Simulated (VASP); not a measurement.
# Mg2Co with LDA: from relaxation to properties, part 5 of 6

Aim: relax Mg2Co, then compute properties on the relaxed cell. The cell is invented: other elements were put on sites of a known structure type. It may not be a known or stable phase. A warning ahead: between some runs the electronic state changes, as is said there, so values from before and after such a change belong to different solutions.

VASP 6.6.1, plane waves and PAW; the level of theory is named at each step.

Still holding for the runs below: The cell holds one magnetic atom, so no antiferromagnetic order fits into it. The k-mesh is coarse for a metal.

So far, moment of the cell, from the last line of the log (μB): step 3 (second relaxation) 1.26; step 6 (total and projected DOS (LDA)) 1.28. The relaxed cell has a = 2.702, c = 6.793 Å (conventional setting).

### 7. Elastic tensor by finite strains (LDA)

Level of this step: LDA, spin-polarised from a ferromagnetic start; plane waves and PAW (Mg, Co); invented cell (VASP).

IBRION = 6 with ISIF = 3 strains the cell both ways at fixed fractional positions, and adds the ions' share afterwards from the force constants. Stress converges slowly with the basis, so the cutoff is raised.

Input file INCAR:

```
SYSTEM = Mg2Co
PREC = Accurate
ENCUT = 500
EDIFF = 1E-07
NELM = 100
ISMEAR = -1
SIGMA = 0.05
LREAL = .FALSE.
ALGO = Normal
GGA = CA
ISPIN = 2
MAGMOM = -0.009 -0.009 1.315
LMAXMIX = 4
LORBIT = 11
LWAVE = .FALSE.
LCHARG = .FALSE.
IBRION = 6
NFREE = 2
POTIM = 0.015
ISIF = 3
NSW = 1
```

Input file POSCAR:

```
Mg2Co
1.0
    2.7016898208      0.0000000000      0.0000000000
    0.0000000000      2.7016898208      0.0000000000
    0.0000000000      0.0000000000      6.7929541134
Mg Co
2 1
Direct
    0.5000000000      0.0000000000      0.8146353671
    0.0000000000      0.5000000000      0.1853646329
    0.0000000000      0.0000000000      0.5000000000
```

Input file KPOINTS:

```
Automatic mesh
0
Gamma
8 8 4
0 0 0
```

PAW data sets: Mg and Co (LDA family, release 64).

The run is started by

```sh
$ mpirun -np 1 vasp_std
```

Output:

```text
[... set-up lines as in an earlier step ...]
 entering main loop
       N       E                     dE             d eps       ncg     rms          rms(c)
DAV:   1     0.381465385260E+02    0.38147E+02   -0.49786E+03  1980   0.101E+03
DAV:   2    -0.977572146458E+01   -0.47922E+02   -0.44479E+02  2004   0.172E+02
DAV:   3    -0.111710399315E+02   -0.13953E+01   -0.13631E+01  2377   0.381E+01
DAV:   4    -0.111908844712E+02   -0.19845E-01   -0.19830E-01  2338   0.405E+00
[...]
DAV:  16    -0.102157427947E+02    0.10009E-05   -0.18708E-06  2510   0.210E-02    0.704E-03
DAV:  17    -0.102157424600E+02    0.33471E-06   -0.69367E-07  1807   0.105E-02    0.225E-03
DAV:  18    -0.102157424441E+02    0.15914E-07   -0.10541E-07  1068   0.341E-03
   1 F= -.10215742E+02 E0= -.10202277E+02  d E =-.269301E-01  mag=     1.2566
[... from here on, the cycles between the ionic steps are left out ...]
   2 F= -.10211314E+02 E0= -.10197733E+02  d E =-.271618E-01  mag=     1.2614
   3 F= -.10209965E+02 E0= -.10196977E+02  d E =-.259743E-01  mag=     1.2504
   4 F= -.10211314E+02 E0= -.10197737E+02  d E =-.271546E-01  mag=     1.2613
   5 F= -.10209965E+02 E0= -.10196977E+02  d E =-.259743E-01  mag=     1.2504
   6 F= -.10210102E+02 E0= -.10196642E+02  d E =-.269209E-01  mag=     1.2678
   7 F= -.10208213E+02 E0= -.10194570E+02  d E =-.272856E-01  mag=     1.2432
   8 F= -.10216401E+02 E0= -.10203041E+02  d E =-.267207E-01  mag=     1.2602
   9 F= -.10216401E+02 E0= -.10203042E+02  d E =-.267178E-01  mag=     1.2603
  10 F= -.10214831E+02 E0= -.10201333E+02  d E =-.269943E-01  mag=     1.2585
  11 F= -.10214831E+02 E0= -.10201335E+02  d E =-.269910E-01  mag=     1.2585
  12 F= -.10214834E+02 E0= -.10201339E+02  d E =-.269888E-01  mag=     1.2585
  13 F= -.10214834E+02 E0= -.10201341E+02  d E =-.269854E-01  mag=     1.2585
  14 F= -.10215512E+02 E0= -.10202048E+02  d E =-.269286E-01  mag=     1.2566
  15 F= -.10215512E+02 E0= -.10202047E+02  d E =-.269295E-01  mag=     1.2566
  16 F= -.10215780E+02 E0= -.10202315E+02  d E =-.269302E-01  mag=     1.2566
[...]
hard stop encountered!  aborting job ...
[...]
|     The electronic self-consistency was not achieved in the given           |
[...]
soft stop encountered!  aborting job ...
  17 F= -.10215780E+02 E0= -.10202315E+02  d E =-.269297E-01  mag=     1.2566
 deleting file STOPCAR
```

Wall time 20 min (1 MPI rank of AMD EPYC 7R43, shared host); peak memory 0.26 GiB.

The run was stopped at its time limit, by a STOPCAR file.

More ranks or a longer limit might have been enough; this was not tried.

### 8. Vibrations at Γ (LDA)

Zone-centre modes test whether the atoms sit at a minimum within this cell. IBRION = 8 takes the force constants from linear response, which needs tightly converged orbitals.

Input file INCAR:

```
SYSTEM = Mg2Co
PREC = Accurate
ENCUT = 400
EDIFF = 1E-08
NELM = 100
ISMEAR = -1
SIGMA = 0.05
LREAL = .FALSE.
ALGO = Normal
GGA = CA
ISPIN = 2
MAGMOM = -0.009 -0.009 1.315
LMAXMIX = 4
LORBIT = 11
LWAVE = .FALSE.
LCHARG = .FALSE.
IBRION = 8
ISIF = 2
```

POSCAR is that of step 7.

KPOINTS is that of step 7.

The run is started by

```sh
$ mpirun -np 1 vasp_std
```

Output:

```text
[... set-up lines as in an earlier step ...]
 entering main loop
       N       E                     dE             d eps       ncg     rms          rms(c)
[... 13 cycles as in an earlier step ...]
DAV:  14    -0.102172363067E+02    0.23714E-04   -0.55665E-05  2459   0.113E-01    0.538E-02
DAV:  15    -0.102172220929E+02    0.14214E-04   -0.56012E-05  2617   0.976E-02    0.149E-02
DAV:  16    -0.102172211091E+02    0.98388E-06   -0.17967E-06  2512   0.203E-02    0.694E-03
DAV:  17    -0.102172207839E+02    0.32515E-06   -0.66075E-07  2741   0.101E-02    0.223E-03
DAV:  18    -0.102172207675E+02    0.16424E-07   -0.94283E-08  2143   0.318E-03    0.372E-04
DAV:  19    -0.102172207684E+02   -0.87630E-09   -0.43799E-09  1104   0.951E-04
   1 F= -.10217221E+02 E0= -.10203758E+02  d E =-.269261E-01  mag=     1.2570
 Linear response reoptimize wavefunctions to high precision
DAV:   1    -0.102172207682E+02    0.20123E-09   -0.93594E-10  1424   0.409E-04
DAV:   2    -0.102172207682E+02   -0.79581E-11   -0.14234E-10  1065   0.138E-04
 Linear response DOF=           5
 Linear response progress:
  Degree of freedom:   1/  5
       N       E                     dE             d eps       ncg     rms          rms(c)
RMM:   1    -0.187021571927E-02   -0.18702E-02   -0.17880E-03  6994   0.307E-01
RMM:   2    -0.186274175018E-02    0.74740E-05   -0.36068E-05  5197   0.820E-02    0.278E-02
RMM:   3    -0.186382131529E-02   -0.10796E-05   -0.57610E-06  5922   0.242E-02    0.165E-02
RMM:   4    -0.187050256472E-02   -0.66812E-05   -0.15552E-06  5753   0.134E-02    0.817E-03
RMM:   5    -0.187162767780E-02   -0.11251E-05   -0.49429E-07  5573   0.776E-03    0.486E-03
RMM:   6    -0.187576764267E-02   -0.41400E-05   -0.17486E-07  5090   0.549E-03    0.274E-03
RMM:   7    -0.187716896470E-02   -0.14013E-05   -0.21051E-07  5221   0.670E-03    0.245E-03
RMM:   8    -0.187755158370E-02   -0.38262E-06   -0.68317E-08  4638   0.401E-03    0.354E-04
RMM:   9    -0.187762857312E-02   -0.76989E-07   -0.12108E-08  6313   0.677E-04    0.203E-04
RMM:  10    -0.187773171727E-02   -0.10314E-06   -0.13887E-09  5060   0.455E-04    0.119E-04
RMM:  11    -0.187779727365E-02   -0.65556E-07   -0.61508E-10  5463   0.235E-04    0.268E-05
RMM:  12    -0.187778627178E-02    0.11002E-07   -0.31985E-10  6547   0.687E-05    0.160E-05
RMM:  13    -0.187779308410E-02   -0.68123E-08   -0.18465E-11  6324   0.242E-05    0.564E-06
 first order change of Fermi-energy   0.17182E-04
 force on displaced ion       1 direction 1 :  -2.052   0.000  -0.000
 Linear response progress:
  Degree of freedom:   2/  5
       N       E                     dE             d eps       ncg     rms          rms(c)
RMM:   1    -0.168170454667E-02   -0.16817E-02   -0.14921E-03  6955   0.277E-01
RMM:   2    -0.167692829818E-02    0.47762E-05   -0.32547E-05  5238   0.712E-02    0.234E-02
RMM:   3    -0.167710015725E-02   -0.17186E-06   -0.44529E-06  6077   0.199E-02    0.144E-02
RMM:   4    -0.168231503977E-02   -0.52149E-05   -0.12151E-06  5806   0.119E-02    0.684E-03
RMM:   5    -0.168305924634E-02   -0.74421E-06   -0.32842E-07  5422   0.701E-03    0.436E-03
RMM:   6    -0.168455731687E-02   -0.14981E-05   -0.57704E-07  5389   0.104E-02    0.518E-03
RMM:   7    -0.168535442589E-02   -0.79711E-06   -0.48619E-07  5311   0.960E-03    0.170E-03
RMM:   8    -0.168600158046E-02   -0.64715E-06   -0.24183E-08  5094   0.222E-03    0.267E-04
RMM:   9    -0.168615518099E-02   -0.15360E-06   -0.68367E-09  6302   0.550E-04    0.159E-04
RMM:  10    -0.168623025817E-02   -0.75077E-07   -0.57397E-10  5523   0.269E-04    0.414E-05
RMM:  11    -0.168624963442E-02   -0.19376E-07   -0.29078E-10  6412   0.919E-05    0.234E-05
RMM:  12    -0.168627348071E-02   -0.23846E-07   -0.40236E-11  6080   0.329E-05    0.884E-06
RMM:  13    -0.168626173344E-02    0.11747E-07   -0.57144E-13  6806   0.112E-05    0.371E-06
RMM:  14    -0.168626830662E-02   -0.65732E-08   -0.24347E-13  5499   0.473E-06    0.177E-06
 first order change of Fermi-energy   0.16755E-03
 force on displaced ion       1 direction 2 :   0.000   0.332  -0.000
 Linear response progress:
  Degree of freedom:   3/  5
       N       E                     dE             d eps       ncg     rms          rms(c)
RMM:   1    -0.612542200303E-02   -0.61254E-02    0.19254E-02  6892   0.632E-01
RMM:   2    -0.602159233833E-02    0.10383E-03   -0.24956E-04  4368   0.269E-01    0.149E-01
RMM:   3    -0.725959857363E-02   -0.12380E-02   -0.34989E-03  5052   0.717E-01    0.384E-01
RMM:   4    -0.602466287468E-02    0.12349E-02   -0.30522E-03  4741   0.656E-01    0.583E-02
RMM:   5    -0.603108729871E-02   -0.64244E-05   -0.39947E-05  3878   0.920E-02    0.150E-02
RMM:   6    -0.604582917785E-02   -0.14742E-04   -0.78888E-06  5114   0.225E-02    0.974E-03
RMM:   7    -0.604295890816E-02    0.28703E-05   -0.52730E-07  4560   0.936E-03    0.447E-03
RMM:   8    -0.604595218979E-02   -0.29933E-05   -0.19664E-07  4700   0.453E-03    0.309E-03
RMM:   9    -0.604838558806E-02   -0.24334E-05   -0.68482E-08  4744   0.267E-03    0.115E-03
RMM:  10    -0.604869376188E-02   -0.30817E-06   -0.25112E-08  4571   0.166E-03    0.373E-04
RMM:  11    -0.604886511722E-02   -0.17136E-06   -0.45666E-09  5078   0.522E-04    0.191E-04
RMM:  12    -0.604908405471E-02   -0.21894E-06    0.12254E-11  4559   0.307E-04    0.552E-05
RMM:  13    -0.604911443336E-02   -0.30379E-07   -0.43369E-10  5346   0.111E-04    0.319E-05
RMM:  14    -0.604909873679E-02    0.15697E-07   -0.15385E-10  4881   0.498E-05    0.148E-05
RMM:  15    -0.604908250003E-02    0.16237E-07    0.45291E-11  4994   0.215E-05    0.881E-06
RMM:  16    -0.604907513477E-02    0.73653E-08   -0.44786E-11  4898   0.936E-06    0.379E-06
 first order change of Fermi-energy   0.26569E+00
 force on displaced ion       1 direction 3 :   0.000   0.000  -5.522
 Linear response progress:
  Degree of freedom:   4/  5
       N       E                     dE             d eps       ncg     rms          rms(c)
RMM:   1    -0.161766196577E+00   -0.16177E+00   -0.10605E-01  6698   0.288E+00
RMM:   2    -0.162350234648E+00   -0.58404E-03   -0.28945E-03  5741   0.550E-01    0.392E-01
RMM:   3    -0.162009496154E+00    0.34074E-03   -0.11684E-03  5868   0.277E-01    0.184E-01
RMM:   4    -0.161964005811E+00    0.45490E-04   -0.94509E-05  6063   0.914E-02    0.387E-02
RMM:   5    -0.161862204441E+00    0.10180E-03   -0.52324E-05  5911   0.579E-02    0.169E-02
RMM:   6    -0.161862351616E+00   -0.14717E-06   -0.83625E-06  5789   0.334E-02    0.130E-02
RMM:   7    -0.161861810901E+00    0.54071E-06   -0.36412E-06  4878   0.278E-02    0.659E-03
RMM:   8    -0.161861576506E+00    0.23440E-06   -0.58366E-07  5296   0.103E-02    0.283E-03
RMM:   9    -0.161859693338E+00    0.18832E-05   -0.13792E-07  6136   0.311E-03    0.157E-03
RMM:  10    -0.161857844205E+00    0.18491E-05   -0.21606E-08  5560   0.146E-03    0.827E-04
RMM:  11    -0.161855754234E+00    0.20900E-05   -0.11297E-08  5943   0.934E-04    0.207E-04
RMM:  12    -0.161855007242E+00    0.74699E-06   -0.11818E-09  6336   0.279E-04    0.744E-05
RMM:  13    -0.161854353814E+00    0.65343E-06   -0.10966E-10  6245   0.929E-05    0.366E-05
RMM:  14    -0.161854109626E+00    0.24419E-06    0.20999E-11  5857   0.439E-05    0.946E-06
RMM:  15    -0.161854045018E+00    0.64607E-07   -0.39913E-10  6710   0.156E-05    0.513E-06
RMM:  16    -0.161854038311E+00    0.67075E-08   -0.81841E-11  6063   0.601E-06    0.283E-06
 first order change of Fermi-energy   0.86720E-03
 force on displaced ion       3 direction 1 :  -0.672   0.000   0.000
 Linear response progress:
  Degree of freedom:   5/  5
       N       E                     dE             d eps       ncg     rms          rms(c)
RMM:   1    -0.187043589527E+00   -0.18704E+00   -0.11985E-01  5718   0.306E+00
RMM:   2    -0.184663112902E+00    0.23805E-02   -0.29866E-03  4714   0.647E-01    0.459E-01
RMM:   3    -0.184590052242E+00    0.73061E-04   -0.18330E-03  4902   0.325E-01    0.221E-01
RMM:   4    -0.184639929125E+00   -0.49877E-04   -0.15300E-04  5015   0.104E-01    0.629E-02
RMM:   5    -0.184811964871E+00   -0.17204E-03   -0.77339E-05  5078   0.696E-02    0.256E-02
RMM:   6    -0.184871754977E+00   -0.59790E-04   -0.10293E-05  4992   0.328E-02    0.133E-02
RMM:   7    -0.184880129859E+00   -0.83749E-05   -0.69847E-06  4260   0.354E-02    0.163E-02
RMM:   8    -0.184882206309E+00   -0.20765E-05   -0.42709E-06  4139   0.312E-02    0.713E-03
RMM:   9    -0.184886325352E+00   -0.41190E-05   -0.52503E-07  4634   0.917E-03    0.323E-03
RMM:  10    -0.184884609903E+00    0.17154E-05   -0.12404E-07  4802   0.336E-03    0.138E-03
RMM:  11    -0.184877488882E+00    0.71210E-05   -0.23871E-08  4677   0.141E-03    0.595E-04
RMM:  12    -0.184874639862E+00    0.28490E-05   -0.24391E-09  4791   0.609E-04    0.127E-04
RMM:  13    -0.184873803902E+00    0.83596E-06   -0.14454E-10  5059   0.199E-04    0.598E-05
RMM:  14    -0.184873392463E+00    0.41144E-06    0.59108E-11  5279   0.714E-05    0.170E-05
RMM:  15    -0.184873356400E+00    0.36063E-07   -0.10080E-10  4956   0.331E-05    0.512E-06
RMM:  16    -0.184873317346E+00    0.39054E-07    0.19987E-11  5555   0.110E-05    0.317E-06
RMM:  17    -0.184873321800E+00   -0.44540E-08    0.27005E-11  4842   0.432E-06    0.170E-06
 first order change of Fermi-energy  -0.23051E-03
 force on displaced ion       3 direction 3 :   0.000   0.000  -7.477
 Linear response finished
```

It took 10 min on 1 MPI rank; peak memory 0.24 GiB.

(Continued in part 6 of 6.)

[Lines on the potential files, build, host, timing and source positions are cut from VASP's logs without a mark.]

[Logs are printed without paths, hosts, clocks, repeated set-up lines and the standing remarks that a program may print on its own settings, such as how far it seeks lower states.]

[Hosts, paths, dates, database ids (printed as entryN), source tags and the programs' standing remarks are cut or masked in the printed files.]

[A measured line is paired with the nearest computed mode of its activity, which favours agreement.]

[In band tables of VASP the shares of atoms and orbitals are scaled to a sum of 1 inside the atoms' spheres.]
